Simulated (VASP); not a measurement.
# Ru (P6_3/mmc) in VASP: a series of runs

The runs below take Ru through relaxation of cell and atoms, relaxation of shape and atoms at fixed volume, with PBEsol.

Everything below comes from runs of VASP 6.6.1. Logs are shortened: lines on timing, memory, paths and dates and some standing lists are left out, and cuts for length are marked.

## Step 1: The cell of the first run

Symmetry: P6_3/mmc, No. 194, hexagonal system. Conventional cell: a = 2.671 Å, b = 2.671 Å, c = 4.223 Å, α = 90.00°, β = 90.00°, γ = 120.00°. Ru (site symmetry -6m2) has 12 Ru at 2.61 to 2.67 Å within 3.4 Å.

## Step 2: Relaxation of cell and atoms, PBEsol, target pressure 15 GPa, at which the enthalpy is minimised

INCAR reads:

```
PREC = Accurate
ENCUT = 600
EDIFF = 1E-6
ISMEAR = -1
SIGMA = 0.15
LREAL = False
LASPH = True
NELM = 80
ALGO = Fast
ISIF = 3
LWAVE = False
LCHARG = False
GGA = PS
IBRION = 2
NSW = 80
EDIFFG = -0.001
PSTRESS = 150.0
```

KPOINTS reads:

```
Automatic mesh
0
Gamma
  18 18 10
```

POSCAR reads:

```
Ru
1.0
    2.6710887626      0.0000000000      0.0000000000
   -1.3355443813      2.3132307242      0.0000000000
    0.0000000000      0.0000000000      4.2232267454
Ru
2
Direct
    0.3333333333      0.6666666667      0.2500000000
    0.6666666667      0.3333333333      0.7500000000
```

Potentials or basis: VASP PAW PBE potentials, release 64 (Ru_pv).

Run with:

```bash
cat potpaw_PBE.64/Ru_pv/POTCAR > POTCAR
mpirun -np 1 vasp_std > vasp.out
```

OUTCAR:

```text
PREC = Accurate
   ENCUT = 600
   EDIFF = 1E-6
   ISMEAR = -1
   LREAL = False
   LASPH = True
   NELM = 80
   ISIF = 3
   GGA = PS
   IBRION = 2
   NSW = 80
   EDIFFG = -0.001
   PSTRESS = 150.0

 ion  position               nearest neighbor table
   1  0.333  0.667  0.250-   2 2.61   2 2.61   2 2.61   2 2.61   2 2.61   2 2.61
   2  0.667  0.333  0.750-   1 2.61   1 2.61   1 2.61   1 2.61   1 2.61   1 2.61

  LATTYP: Found a hexagonal cell.
 ALAT       =     2.6710887626
 C/A-ratio  =     1.5810881332

  Lattice vectors:

 A1 = (   2.6710887626,   0.0000000000,   0.0000000000)
 A2 = (  -1.3355443813,   2.3132307242,   0.0000000000)
 A3 = (   0.0000000000,   0.0000000000,   4.2232267454)

Analysis of symmetry for initial positions (statically):
=====================================================================
 Subroutine PRICEL returns:
 Original cell was already a primitive cell.

 Routine SETGRP: Setting up the symmetry group for a
 hexagonal supercell.

 Subroutine GETGRP returns: Found 24 space group operations
 (whereof 12 operations were pure point group operations)
 out of a pool of 24 trial point group operations.

The static configuration has the point symmetry D_3d.
 The point group associated with its full space group is D_6h.

Analysis of symmetry for dynamics (positions and initial velocities):
=====================================================================
 Subroutine PRICEL returns:
 Original cell was already a primitive cell.

 Routine SETGRP: Setting up the symmetry group for a
 hexagonal supercell.

 Subroutine GETGRP returns: Found 24 space group operations
 (whereof 12 operations were pure point group operations)
 out of a pool of 24 trial point group operations.

The dynamic configuration has the point symmetry D_3d.
 The point group associated with its full space group is D_6h.

 Subroutine INISYM returns: Found 24 space group operations
 (whereof 12 operations are pure point group operations),
 and found     1 'primitive' translations

----------------------------------------------------------------------------------------

                                     Primitive cell

  volume of cell :      26.0947

  direct lattice vectors                    reciprocal lattice vectors
     2.671088763  0.000000000  0.000000000     0.374379172  0.216147916  0.000000000
    -1.335544381  2.313230724  0.000000000     0.000000000  0.432295832  0.000000000
     0.000000000  0.000000000  4.223226745     0.000000000  0.000000000  0.236785771

  length of vectors
     2.671088763  2.671088763  4.223226745     0.432295832  0.432295832  0.236785771

  position of ions in fractional coordinates (direct lattice)
     0.333333333  0.666666667  0.250000000
     0.666666667  0.333333333  0.750000000

  ion indices of the primitive-cell ions
   primitive index   ion index
                 1           1
                 2           2

----------------------------------------------------------------------------------------

 KPOINTS: Automatic mesh

Automatic generation of k-mesh.
 Grid dimensions read from file:
 generate k-points for:   18   18   10

 Generating k-lattice:

  Cartesian coordinates                     Fractional coordinates (reciprocal lattice)
     0.020798843  0.012008218  0.000000000     0.055555556  0.000000000  0.000000000
     0.000000000  0.024016435  0.000000000     0.000000000  0.055555556  0.000000000
     0.000000000  0.000000000  0.023678577     0.000000000  0.000000000  0.100000000

  Length of vectors
     0.024016435  0.024016435  0.023678577

  Shift w.r.t. Gamma in fractional coordinates (k-lattice)
     0.000000000  0.000000000  0.000000000

 Subroutine IBZKPT returns following result:
 ===========================================

 Found    222 irreducible k-points:

 Following reciprocal coordinates:
            Coordinates               Weight
  0.000000  0.000000  0.000000      1.000000
  0.055556  0.000000  0.000000      6.000000
  0.111111  0.000000  0.000000      6.000000
  0.166667 -0.000000  0.000000      6.000000
  0.222222 -0.000000  0.000000      6.000000
  0.277778 -0.000000  0.000000      6.000000
[... 16 lines left out ...]
  0.333333  0.111111  0.000000     12.000000
  0.388889  0.111111  0.000000     12.000000
 [... further k-points ...]
   k-points           NKPTS =    222   k-points in BZ     NKDIM =    222   number of bands    NBANDS=     18
   number of dos      NEDOS =    301   number of ions     NIONS =      2
   total plane-waves  NPLWV =  20736
   dimension x,y,z NGX =    24 NGY =   24 NGZ =   36
   dimension x,y,z NGXF=    48 NGYF=   48 NGZF=   72
   ions per type =               2
   NGX,Y,Z   is equivalent  to a cutoff of  14.94, 14.94, 14.17 a.u.
   NGXF,Y,Z  is equivalent  to a cutoff of  29.87, 29.87, 28.34 a.u.
 SYSTEM =  unknown system
   PREC   = accura    normal or accurate (medium, high low for compatibility)
   ISTART =      0    job   : 0-new  1-cont  2-samecut
   ICHARG =      2    charge: 1-file 2-atom 10-const
   ISPIN  =      1    spin polarized calculation?
   LNONCOLLINEAR =      F non collinear calculations
   LSORBIT =      F    spin-orbit coupling
   LASPH  =      T    aspherical Exc in radial PAW
   ENCUT  =  600.0 eV  44.10 Ry    6.64 a.u.   5.33  5.33  8.43*2*pi/ulx,y,z
   NELM   =     80;   NELMIN=  2; NELMDL= -5     # of ELM steps
   EDIFF  = 0.1E-05   stopping-criterion for ELM
   LREAL  =      F    real-space projection
   EDIFFG = -.1E-02   stopping-criterion for IOM
   NSW    =     80    number of steps for IOM
   IBRION =      2    ionic relax: 0-MD 1-quasi-New 2-CG
   NFREE  =      1    steps in history (QN), initial steepest desc. (CG)
   ISIF   =      3    stress and relaxation
   ISYM   =      2    0-nonsym 1-usesym 2-fastsym
   POTIM  = 0.5000    time-step for ionic-motion
   TEBEG  =    0.0;   TEEND  =   0.0 temperature during run
   PSTRESS=  150.0 pullay stress
   NELECT =      28.0000    total number of electrons
   NUPDOWN=      -1.0000    fix difference up-down
   EMIN   =  10.00;   EMAX   =-10.00  energy-range for DOS
   EFERMI =   0.00;   METHOD = LEGACY
   ISMEAR =    -1;   SIGMA  =   0.15  broadening in eV -4-tet -1-fermi 0-gaus
   EFERMI_NEDOS =   21; number of points for ismear=-14 and -15
   IALGO  =     68    algorithm
   IMIX   =      4    mixing-type and parameters
     AMIX     =   0.40;   BMIX     =  1.00
     AMIX_MAG =   1.60;   BMIX_MAG =  1.00
  volume/ion in A,a.u.               =      13.05        88.05
  Fermi-wavevector in a.u.,A,eV,Ry     =   1.676011  3.167202 38.218956  2.809014
  Thomas-Fermi vector in A             =   2.760529
   LORBIT       =      0    0 simple, 1 ext, 2 COOP (PROOUT), +10 PAW based schemes
   GGA     = PS    functional components
   LHFCALC =     F    Hartree Fock is set to
   AEXX    =    0.0000 exact exchange contribution
   IVDW    =     0    specifies the selected vdW correction
   LEPSILON=     F    determine dielectric tensor
   LRPA    =     F    only Hartree local field effects (RPA)
 conjugate gradient relaxation of ions
 non-spin polarized calculation
 RMM-DIIS sequential band-by-band and
  energy-cutoff  :      600.00
  volume of cell :       26.09
 maximum number of plane-waves:       888
 NGX is ok and might be reduce to    24
   NGX = 11   NGY = 11   NGZ = 17

--------------------------------------- Ionic step        1  -------------------------------------------

 number of electron      27.9999993 magnetization

 Free energy of the ion-electron system (eV)
  ---------------------------------------------------
  ext. energy  EPLUGINS =         0.00000000
  ---------------------------------------------------
  free energy    TOTEN  =       -20.38721541 eV

  energy without entropy =      -20.27079997  energy(sigma->0) =      -20.32900769

------------------------ aborting loop because EDIFF is reached ----------------------------------------

  FORCE on cell =-STRESS in cart. coord.  units (eV):
  Direction    XX          YY          ZZ          XY          YZ          ZX
  --------------------------------------------------------------------------------------
  -------------------------------------------------------------------------------------
  Total        1.2893269      1.2893269      1.2946305     -0.0000000     -0.0000000      0.0000000
  in kB       79.1629451     79.1629451     79.4885789     -0.0000000     -0.0000000      0.0000000
  external PRESSURE =     -70.7285103 kB  Pullay stress =     150.0000000 kB
[... 93 lines left out ...]
  FREE ENERGIE OF THE ION-ELECTRON SYSTEM (eV)
  ---------------------------------------------------
  free  energy   TOTEN  =       -20.3561725432 eV

  energy  without entropy=      -20.2428846977  energy(sigma->0) =      -20.29952862

  enthalpy is  TOTEN    =       -17.9542765026 eV   P V=        2.4018960406

[... ionic steps 4 to 26 ...]

--------------------------------------- Ionic step       27  -------------------------------------------

 number of electron      27.9999995 magnetization

------------------------ aborting loop because EDIFF is reached ----------------------------------------

  FORCE on cell =-STRESS in cart. coord.  units (eV):
  Direction    XX          YY          ZZ          XY          YZ          ZX
  --------------------------------------------------------------------------------------
  -------------------------------------------------------------------------------------
  Total        2.4029956      2.4029956      2.3984295      0.0000000      0.0000000      0.0000000
  in kB      150.1555317    150.1555317    149.8702119      0.0000000      0.0000000      0.0000000
  external PRESSURE =       0.0604251 kB  Pullay stress =     150.0000000 kB
[... 61 lines left out ...]
  enthalpy is  TOTEN    =       -17.9543041872 eV   P V=        2.4006762038

--------------------------------------- Ionic step       29  -------------------------------------------

 number of electron      27.9999995 magnetization

 Free energy of the ion-electron system (eV)
  ---------------------------------------------------
  ext. energy  EPLUGINS =         0.00000000
  ---------------------------------------------------
  free energy    TOTEN  =       -20.35486701 eV

  energy without entropy =      -20.24168422  energy(sigma->0) =      -20.29827561

 E-fermi :  13.7912     XC(G=0): -14.6379

 val. band max:       13.7865310431   @ k =   0.4444   0.1111   0.5000
 cond. band min:      13.7960323896   @ k =   0.2222   0.1111   0.1000
 fundamental gap:      0.0095013465
 Fermi energy:        13.7911530630

 k-point     1 :       0.0000    0.0000    0.0000
  band No.  band energies     occupation
      1     -30.0584      2.00000
      2     -28.9247      2.00000
      3     -28.9247      2.00000
      4     -28.7205      2.00000
      5     -28.7205      2.00000
      6     -28.6710      2.00000
[... 10 lines left out ...]
     17      15.0790      0.00037
     18      15.0885      0.00035
[... 466 lines left out ...]
      2     -29.5571      2.00000
      3     -29.4754      2.00000
      4     -29.2511      2.00000
      5     -29.0220      2.00000
      6     -28.9300      2.00000
[... 10 lines left out ...]
     17      17.8392      0.00000
     18      21.6556      0.00000

 [... further k-points ...]
[... 5 lines left out ...]
  --------------------------------------------------------------------------------------
  -------------------------------------------------------------------------------------
  Total        2.3995814      2.3995814      2.3994287      0.0000000      0.0000000      0.0000000
  in kB      149.9386655    149.9386655    149.9291222      0.0000000      0.0000000      0.0000000
  external PRESSURE =      -0.0645156 kB  Pullay stress =     150.0000000 kB
[... 17 lines left out ...]
  FREE ENERGIE OF THE ION-ELECTRON SYSTEM (eV)
  ---------------------------------------------------
  free  energy   TOTEN  =       -20.3548670072 eV

  energy  without entropy=      -20.2416842220  energy(sigma->0) =      -20.29827561

  enthalpy is  TOTEN    =       -17.9543040069 eV   P V=        2.4005630003

 reached required accuracy - stopping structural energy minimisation
```

Wall time 7.8 min (1 thread of AMD EPYC 9R45 (Zen 5), shared host); peak memory 0.22 GiB.

Results:

```
Free energy                                                : -20.3549 eV
Relaxed volume                                             : 12.82 Å³/atom
Relaxed cell                                               : a = 2.655 Å, b = 2.655 Å, c = 4.201 Å, α = 90.00°, β = 90.00°, γ = 120.00°
Space group after relaxing (to 0.1 Å)                      : P6_3/mmc (No. 194)
Energy change on relaxing (the run minimises the enthalpy) : +16.2 meV/atom
Ionic steps                                                : 29
Pressure after relaxing                                    : 15.0 GPa
Band gap on the k mesh                                     : zero (bands 14 and 15 overlap by 3.42 eV)
```

Step by step:
```
step  energy change (eV)  largest force (eV/Å)  pressure (GPa)  volume (Å³)
   1              0.0000                0.0000            7.93        26.09
   2              0.3469                0.0000           47.57        23.98
   3              0.0310                0.0000           14.88        25.66
   4              0.0319                0.0000           14.94        25.65
   5              0.0328                0.0000           15.10        25.64
   6              0.0304                0.0000           14.61        25.66
   7              0.0318                0.0000           15.00        25.65
   8              0.0316                0.0000           14.85        25.65
   9              0.0317                0.0000           14.86        25.65
  10              0.0317                0.0000           14.86        25.65
  11              0.0318                0.0000           14.88        25.65
  12              0.0342                0.0000           15.36        25.62
  13              0.0324                0.0000           15.17        25.64
  14              0.0320                0.0000           14.94        25.64
  15              0.0323                0.0000           14.98        25.64
  16              0.0323                0.0000           14.96        25.64
  17              0.0324                0.0000           14.98        25.64
  18              0.0324                0.0000           14.99        25.64
  19              0.0325                0.0000           15.01        25.64
  20              0.0325                0.0000           15.02        25.64
  21              0.0324                0.0000           15.01        25.64
  22              0.0324                0.0000           15.02        25.64
  23              0.0325                0.0000           15.01        25.64
  24              0.0325                0.0000           15.02        25.64
  25              0.0325                0.0000           15.01        25.64
  26              0.0323                0.0000           14.98        25.64
  27              0.0324                0.0000           15.01        25.64
  28              0.0322                0.0000           14.97        25.64
  29              0.0323                0.0000           14.99        25.64
```

Final structure:
```cif
data_structure
_symmetry_space_group_name_H-M 'P 1'
_symmetry_Int_Tables_number 1
_cell_length_a 2.6548
_cell_length_b 2.6548
_cell_length_c 4.2009
_cell_angle_alpha 90.000
_cell_angle_beta 90.000
_cell_angle_gamma 120.000
_cell_volume 25.64
loop_
_atom_site_label
_atom_site_type_symbol
_atom_site_fract_x
_atom_site_fract_y
_atom_site_fract_z
_atom_site_occupancy
Ru1 Ru 0.33333 0.66667 0.25000 1
Ru2 Ru 0.66667 0.33333 0.75000 1
```

Caveat: the cell is relaxed towards a set pressure, so the run minimises the enthalpy, not the energy; the highest band is partly filled, so the run has too few bands; the PAW data sets were made with another functional, which shifts forces and pressure a little.

[end of part 1 of 2]

The gap in the log of VASP goes by the Fermi energy; the results here count the filled bands.